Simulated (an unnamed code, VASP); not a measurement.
# Si62As (As-vacancy pair (E centre) in Si): VASP beside the unnamed code, part 2 of 4

Wanted: the spread between two codes on one cell, functional and k mesh. Of the first pair: The structure shown is the start of the unnamed-code relaxation below; VASP solves that cell, so the two are compared at the walk's first step.

VASP 6.6.1 and the unnamed code.

So far: The starting structure; the unnamed code: relaxation, LDA.

## Step 3: VASP: single point, LDA, start cell, pair 1

Level of this step: LDA; plane waves and PAW (Si, As) (VASP).

The same cell, functional (in two slightly different forms), mesh and smearing now go to VASP, with its own data sets.

Lines of VASP's logs that name or quote its potential files are left out.

INCAR reads:

```
SYSTEM = Si62As
PREC = Accurate
ENCUT = 400
EDIFF = 1E-06
NELM = 120
ISMEAR = -1
SIGMA = 0.01
LREAL = Auto
ALGO = Normal
GGA = PW92
NELECT = 254
NBANDS = 176
LORBIT = 11
LWAVE = .FALSE.
LCHARG = .FALSE.
ISIF = 2
ISYM = 0
LASPH = .TRUE.
GGA_COMPAT = .FALSE.
EFERMI = MIDGAP
NCORE = 2
```

POSCAR reads:

```
Si62As
1.0
   10.8039609162      0.0000000000      0.0000000000
    0.0000000000     10.8039609162      0.0000000000
    0.0000000000      0.0000000000     10.8039609162
Si As
62 1
Direct
    0.0001866908      0.9903674217      0.2444733020
    0.9931329815      0.2413575929      0.0012328812
    0.2437849434      0.9988919804      0.9908614997
    0.1214524016      0.1268022914      0.3646301602
    0.1324514232      0.3743490032      0.1332108669
    0.3764829428      0.1353105598      0.1211452920
    0.0103822108      0.0004041111      0.7539259965
    0.0100203991      0.2459696977      0.4974088708
    0.2454062932      0.9961949140      0.4906306160
    0.2403055713      0.2517509107      0.7448698734
    0.1240111854      0.1139373800      0.8750860053
    0.1357530827      0.3776666754      0.6257918788
    0.3731440748      0.1214671184      0.6353653122
    0.3721165812      0.3650863818      0.8790953682
    0.9961956545      0.4919813244      0.2566779000
    0.9931288163      0.7587258102      0.9998849496
    0.2585482326      0.5062223977      0.0034023633
    0.2471030783      0.7606397379      0.2513301391
    0.1216828726      0.6260280884      0.3855501730
    0.1159157285      0.8686162485      0.1247013952
    0.3822091761      0.6304724770      0.1314379061
    0.3732905951      0.8857007235      0.3774369448
    0.9991602154      0.4953674899      0.7600598580
    0.0056141447      0.7428383962      0.4936314599
    0.2608342461      0.5011206577      0.5021746230
    0.2577657418      0.7433536702      0.7543458425
    0.1161145444      0.6253881380      0.8683469028
    0.1196320507      0.8792763204      0.6337329479
    0.3698675912      0.6166669846      0.6302521874
    0.3808637436      0.8832554166      0.8704359515
    0.4889596548      0.0010619254      0.2505905030
    0.4967629041      0.2489473093      0.9894273960
    0.7433032258      0.9989556608      0.0087993654
    0.7491097999      0.2407809525      0.2438695420
    0.6358310673      0.1228289338      0.3761580620
    0.6202604815      0.3839706597      0.1295199058
    0.8843080861      0.1192979140      0.1229475940
    0.8709882489      0.3768900158      0.3648166659
    0.5086681674      0.0044906679      0.7447025274
    0.4903222106      0.2490568062      0.4946318338
    0.7512906667      0.9928713182      0.5084191847
    0.7401880720      0.2450413344      0.7484173687
    0.6211168341      0.1246924170      0.8645984628
    0.6253048352      0.3664982714      0.6178590474
    0.8771849578      0.1354406973      0.6280958486
    0.8851877635      0.3775686558      0.8713976358
    0.4904340215      0.5040510644      0.2460696610
    0.5091056921      0.7544289602      0.0045647148
    0.7505124336      0.4904453136      0.0056401537
    0.7449611362      0.7558762072      0.2579652982
    0.6219129310      0.6223156537      0.3853261810
    0.6222969568      0.8728109138      0.1355483430
    0.8802412443      0.6201643131      0.1164845939
    0.8850890034      0.8792815037      0.3768017148
    0.4988132632      0.4936121152      0.7590084844
    0.4915298233      0.7517480916      0.5069688832
    0.7446031194      0.5071786211      0.4934649469
    0.7452870352      0.7577733818      0.7563818551
    0.6168627461      0.6264034138      0.8824284051
    0.6314212031      0.8773231478      0.6337599750
    0.8784360730      0.6160163899      0.6194454101
    0.8776595060      0.8665239603      0.8816671102
    0.2447840214      0.2566185699      0.2572355659
```

KPOINTS reads:

```
Points of the shifted mesh
1
Reciprocal
 0.2500000000  0.2500000000  0.2500000000 1
```

The projector-augmented-wave data sets are Si and As (LDA family, release 64).

Command:

```bash
$ mpirun -np 8 vasp_std
```

Numbers of over 12 decimals in the logs are rounded to 6 here.

The program printed:

```text
[banner, memory and clock lines left out]
running    8 mpi-ranks, on    1 nodes
[...]
|                                                                             |
|               ----> ADVICE to this user running VASP <----                  |
|                                                                             |
|     You enforced a specific xc type in the INCAR file but a different       |
|     [... a line on the potential file left out ...]
|     I HOPE YOU KNOW WHAT YOU ARE DOING!                                     |
|                                                                             |

 LDA part: xc-table for (Slater(with rela. corr.)+PW92), standard interpolation
 POSCAR, INCAR and KPOINTS ok, starting setup
[...]
entering main loop
       N       E                     dE             d eps       ncg     rms          rms(c)
DAV:   1     0.538408535487E+03    0.53841E+03   -0.82855E+04   352   0.972E+02
DAV:   2    -0.308010770652E+03   -0.84642E+03   -0.79902E+03   424   0.163E+02
DAV:   3    -0.367336261392E+03   -0.59325E+02   -0.58245E+02   448   0.393E+01
DAV:   4    -0.368640164341E+03   -0.13039E+01   -0.12957E+01   440   0.722E+00
DAV:   5    -0.368675332826E+03   -0.35168E-01   -0.35113E-01   440   0.116E+00BRMIX: very serious problems
 the old and the new charge density differ
 old charge density:   253.00000 new  254.00000
    0.288E+01
DAV:   6    -0.362287329077E+03    0.63880E+01   -0.77425E+00   416   0.356E+00    0.174E+01
DAV:   7    -0.360446381764E+03    0.18409E+01   -0.18266E+01   416   0.502E+00    0.545E+00
DAV:   8    -0.359761376890E+03    0.68500E+00   -0.16264E+00   408   0.265E+00    0.254E+00
DAV:   9    -0.359551543235E+03    0.20983E+00   -0.41999E-01   424   0.114E+00    0.148E+00
[...]
DAV:  18    -0.359525791791E+03    0.18289E-03   -0.14967E-03   416   0.213E-02    0.230E-02
DAV:  19    -0.359525791582E+03    0.20901E-06   -0.73744E-05   416   0.104E-02    0.118E-02
DAV:  20    -0.359525791578E+03    0.36416E-08   -0.26662E-06   280   0.255E-03
   1 F= -.35952579E+03 E0= -.35951278E+03  d E =-.260244E-01
```

From OUTCAR (step 3):

```text
  Total       15.6969880     16.2289066     16.9753449    -10.4978341    -15.4990279     -8.7335529
  in kB       19.9424217     20.6182039     21.5665252    -13.3370959    -19.6909209    -11.0956442
  external PRESSURE =      20.7090503 kB  Pullay stress =       0.0000000 kB

 POSITION                                       TOTAL-FORCE (eV/Angst)
 -----------------------------------------------------------------------------------
      0.00202     10.69989      2.64128         0.127217      1.262108      0.591458
     10.72977      2.60762      0.01332         1.863066      1.367981     -0.740558
      2.63384     10.79199     10.70523         1.385485     -0.579564      1.801119
      1.31217      1.36997      3.93945        -0.076854     -1.498595      0.208448
      1.43100      4.04445      1.43920        -1.551751      0.548067     -1.737978
      4.06751      1.46189      1.30885        -1.238785     -1.142873      0.097712
      0.11217      0.00437      8.14539        -2.951349     -0.003545     -0.151398
      0.10826      2.65745      5.37399        -1.112450      1.446280      0.142050
      2.65136     10.76285      5.30075        -0.790518      1.328753      1.799295
      2.59625      2.71991      8.04754         1.109675     -1.347940      1.597058
      1.33981      1.23098      9.45439        -0.056430      2.618397      0.093680
      1.46667      4.08030      6.76103        -1.311605      0.754152     -0.968561
      4.03143      1.31233      6.86446        -0.577922      0.494117     -1.774441
      4.02033      3.94438      9.49771        -1.074992      1.280074     -0.944722
[...]
-----------------------------------------------------------------------------------
    total drift:                               -0.008365     -0.000541      0.005780

  FREE ENERGIE OF THE ION-ELECTRON SYSTEM (eV)
  ---------------------------------------------------
  free  energy   TOTEN  =      -359.5257915779 eV

  energy  without entropy=     -359.4997671397  energy(sigma->0) =     -359.51277936

[... 3 further parts left out ...]
[key lines of the parts left out:]
E-fermi :   6.2867
```

The cell is charged against a uniform background.

The run ends at a pressure of 2.07 GPa, with forces up to 3.7 eV/Å.

## Step 4: Differences

Known differences besides the potentials themselves: the cutoff is 420 eV in the unnamed code and 400 eV in VASP (PREC = Accurate, projectors in real space); VASP's log shows a relativistic correction to its local exchange, the unnamed code's none. Total energies have different zeros and are not compared.

Forces on 10 of the 63 atoms, those with the largest forces and the largest differences (eV/Å; atoms numbered as in POSCAR):

```csv
atom,"unnamed code x, y, z","VASP x, y, z"
Si4,"-0.049, -1.470, 0.178","-0.077, -1.499, 0.208"
Si5,"-1.521, 0.509, -1.703","-1.552, 0.548, -1.738"
Si7,"-2.948, -0.003, -0.149","-2.951, -0.004, -0.151"
Si16,"1.300, -2.597, 0.391","1.301, -2.596, 0.391"
Si19,"2.071, -1.498, -2.142","2.073, -1.500, -2.143"
Si24,"-1.416, 1.821, 2.271","-1.414, 1.821, 2.271"
Si28,"1.605, -1.788, -1.680","1.604, -1.788, -1.681"
Si46,"-2.573, -2.179, 1.531","-2.574, -2.181, 1.530"
Si62,"-1.509, 2.650, -1.300","-1.508, 2.650, -1.302"
As63,"2.573, 0.169, 0.705","2.614, 0.170, 0.718"
```

The forces differ by 6.9 meV/Å r.m.s., which is 0.6 % of the r.m.s. force of 1.189 eV/Å (both taken over all components). The cell carries a charge of -1 e against a uniform background, so its pressure also hangs on how the neutralising background is counted, and in a defect's cell a gap may be the spacing between its levels.

## Step 5: VASP: single point, LDA, pair 2

A single point takes one fixed geometry, so differences don't come from the geometry; what else differs is listed under the comparison.

Changes to INCAR since step 3:

```diff
@@ -20,2 +20,2 @@
 EFERMI = MIDGAP
-NCORE = 2
+KPAR = 4
```

POSCAR reads:

```
Si62As
1.0
   10.8039609162      0.0000000000      0.0000000000
    0.0000000000     10.8039609162      0.0000000000
    0.0000000000      0.0000000000     10.8039609162
Si As
62 1
Direct
    0.9975825364      0.0022879030      0.2501232472
    0.9995818490      0.2492697852      0.0010245009
    0.2487170595      0.0021381732      0.9989307193
    0.1281178353      0.1263912955      0.3721614837
    0.1263865290      0.3699846942      0.1277790834
    0.3708172785      0.1263455753      0.1293870763
    0.0002276705      0.9992063291      0.7498972879
    0.0038086498      0.2514566263      0.4983709728
    0.2510973507      0.0018403925      0.5012229351
    0.2533229327      0.2500413409      0.7452942877
    0.1252234473      0.1275195047      0.8720380307
    0.1431860157      0.3774959028      0.6077244472
    0.3819613175      0.1240904717      0.6244070966
    0.3744518815      0.3754131352      0.8755663687
    0.0011955196      0.4985699117      0.2500201460
    0.9982873405      0.7475007618      0.9995930405
    0.2486924003      0.4985497565      0.0025813062
    0.2456114652      0.7565514786      0.2469647769
    0.1313622119      0.6231240935      0.3725104869
    0.1202975982      0.8792870401      0.1217665090
    0.3713082098      0.6234614679      0.1323880530
    0.3746625888      0.8754808883      0.3760445456
    0.0065271057      0.4960360784      0.7439266605
    0.0024531857      0.7447368072      0.5006830834
    0.2824968004      0.4975578427      0.4677512089
    0.2501999887      0.7473106477      0.7485577002
    0.1251325415      0.6225677800      0.8744014924
    0.1253703542      0.8741045951      0.6242040411
    0.3762325293      0.6229280269      0.6208451991
    0.3746995441      0.8715840784      0.8783032949
    0.4998063634      0.0018808351      0.2524791741
    0.4969979557      0.2515158023      0.0051541029
    0.7485665467      0.9992607070      0.0016543423
    0.7437474510      0.2502358538      0.2548322185
    0.6226692248      0.1243803953      0.3833207822
    0.6063632569      0.3776479641      0.1444499943
    0.8705284059      0.1276362708      0.1267581162
    0.8742639397      0.3754055634      0.3758344118
    0.5000269749      0.9982650604      0.7545216003
    0.4836419025      0.2568488997      0.4855891352
    0.7530211548      0.9983806812      0.5013165913
    0.7479994973      0.2505277949      0.7493489225
    0.6240936721      0.1263709415      0.8785755152
    0.6179831611      0.3658527052      0.6194323761
    0.8771713164      0.1263456506      0.6254186087
    0.8745027959      0.3732893039      0.8758460037
    0.4666623702      0.4980771733      0.2833520810
    0.4994765680      0.7448878707      0.0036569777
    0.7426430543      0.4960961346      0.0078784325
    0.7473324025      0.7474369273      0.2515732375
    0.6196570914      0.6230598950      0.3775437194
    0.6228902287      0.8741832827      0.1267946280
    0.8730911631      0.6226542216      0.1264821497
    0.8770347631      0.8716667592      0.3759873436
    0.5003561888      0.4967148998      0.7471345667
    0.5021239900      0.7536740693      0.5034403892
    0.7456903348      0.4965890670      0.5016413151
    0.7509502502      0.7458690872      0.7521664266
    0.6235779676      0.6205881575      0.8765790235
    0.6282501215      0.8759185113      0.6295787950
    0.8752583959      0.6205032901      0.6247544067
    0.8744014679      0.8743170413      0.8757668754
    0.2695023924      0.2672618404      0.2708104788
```

KPOINTS reads:

```
Points of the shifted mesh
8
Reciprocal
 0.2500000000  0.2500000000  0.2500000000 1
 0.2500000000  0.2500000000  0.7500000000 1
 0.2500000000  0.7500000000  0.2500000000 1
 0.2500000000  0.7500000000  0.7500000000 1
 0.7500000000  0.2500000000  0.2500000000 1
 0.7500000000  0.2500000000  0.7500000000 1
 0.7500000000  0.7500000000  0.2500000000 1
 0.7500000000  0.7500000000  0.7500000000 1
```

Command:

```bash
$ mpirun -np 8 vasp_std
```

The program printed:

```text
[banner, memory and clock lines left out]
running    8 mpi-ranks, on    1 nodes
[...]
|                                                                             |
|           W    W    AA    RRRRR   N    N  II  N    N   GGGG   !!!           |
|           W    W   A  A   R    R  NN   N  II  NN   N  G    G  !!!           |
|           W    W  A    A  R    R  N N  N  II  N N  N  G       !!!           |
|           W WW W  AAAAAA  RRRRR   N  N N  II  N  N N  G  GGG   !            |
|           WW  WW  A    A  R   R   N   NN  II  N   NN  G    G                |
|           W    W  A    A  R    R  N    N  II  N    N   GGGG   !!!           |
|                                                                             |
|     For optimal performance we recommend to set                             |
|       NCORE = 2 up to number-of-cores-per-socket                            |
|     NCORE specifies how many cores store one orbital (NPAR=cpu/NCORE).      |
|     This setting can greatly improve the performance of VASP for DFT.       |
[...]
the old and the new charge density differ
 old charge density:   253.00000 new  254.00000
BRMIX: very serious problems
 the old and the new charge density differ
 old charge density:   253.00000 new  254.00000
BRMIX: very serious problems
 the old and the new charge density differ
 old charge density:   253.00000 new  254.00000
BRMIX: very serious problems
 the old and the new charge density differ
 old charge density:   253.00000 new  254.00000
    0.278E+01
DAV:   6    -0.368342761366E+03    0.60224E+01   -0.40192E+00  3376   0.317E+00    0.166E+01
DAV:   7    -0.365914835520E+03    0.24279E+01   -0.68680E+00  3152   0.393E+00    0.157E+00
DAV:   8    -0.365907979829E+03    0.68557E-02   -0.53533E-01  3408   0.142E+00    0.108E+00
DAV:   9    -0.365905278681E+03    0.27011E-02   -0.48768E-02  3368   0.389E-01    0.481E-01
DAV:  10    -0.365904676631E+03    0.60205E-03   -0.11128E-02  3328   0.164E-01    0.216E-01
DAV:  11    -0.365904829623E+03   -0.15299E-03   -0.10503E-03  3408   0.627E-02    0.115E-01
DAV:  12    -0.365904872063E+03   -0.42440E-04   -0.25808E-04  3424   0.304E-02    0.397E-02
DAV:  13    -0.365904870418E+03    0.16453E-05   -0.61758E-05  3424   0.152E-02    0.197E-02
DAV:  14    -0.365904870942E+03   -0.52432E-06   -0.88240E-06  3272   0.539E-03
   1 F= -.36590487E+03 E0= -.36590486E+03  d E =-.190173E-04
```

From OUTCAR (step 5):

```text
  Total       -4.4631313      2.2980671     -4.3612909     -0.0856906     -0.2195218      7.6915180
  in kB       -5.6702373      2.9196061     -5.5408530     -0.1088666     -0.2788940      9.7717789
  external PRESSURE =      -2.7638281 kB  Pullay stress =       0.0000000 kB

 POSITION                                       TOTAL-FORCE (eV/Angst)
 -----------------------------------------------------------------------------------
     10.77784      0.02472      2.70232         0.022742      0.005738      0.004723
     10.79944      2.69310      0.01107        -0.003844     -0.105837     -0.000206
      2.68713      0.02310     10.79241         0.008231      0.006909      0.024538
      1.38418      1.36553      4.02082        -0.075162     -0.062763     -0.001783
      1.36548      3.99730      1.38052         0.040002     -0.021457      0.036046
      4.00630      1.36503      1.39789        -0.007667     -0.062602     -0.076121
      0.00246     10.79539      8.10186         0.021209     -0.001650      0.045350
      0.04115      2.71673      5.38438         0.036299      0.032911      0.003696
      2.71285      0.01988      5.41519         0.041705     -0.022998      0.018798
      2.73689      2.70144      8.05213         0.002954      0.021588      0.033415
      1.35291      1.37772      9.42146        -0.009484     -0.021778     -0.016134
      1.54698      4.07845      6.56583        -0.040628      0.184058      0.052953
      4.12670      1.34067      6.74607        -0.161517      0.080891     -0.101812
      4.04556      4.05595      9.45958        -0.024386     -0.041559     -0.037732
[...]
-----------------------------------------------------------------------------------
    total drift:                                0.006740     -0.009103     -0.004265

  FREE ENERGIE OF THE ION-ELECTRON SYSTEM (eV)
  ---------------------------------------------------
  free  energy   TOTEN  =      -365.9048709424 eV

  energy  without entropy=     -365.9048519251  energy(sigma->0) =     -365.90486143

[... 1 part as in an earlier step ...]

[... 1 further part left out ...]
```

The run ends at a pressure of -0.28 GPa, with forces up to 0.35 eV/Å.

(Part 2 of 4 ends here.)

[Lines on the potential files, build, host, timing and source positions are cut from VASP's logs without a mark.]

[Logs are printed without paths, hosts, clocks, repeated set-up lines and the standing remarks that a program may print on its own settings, such as how far it seeks lower states.]

[Hosts, paths, dates, database ids (printed as entryN), source tags and the programs' standing remarks are cut or masked in the printed files.]

[VASP runs that did not converge can be left out without a line of their own.]
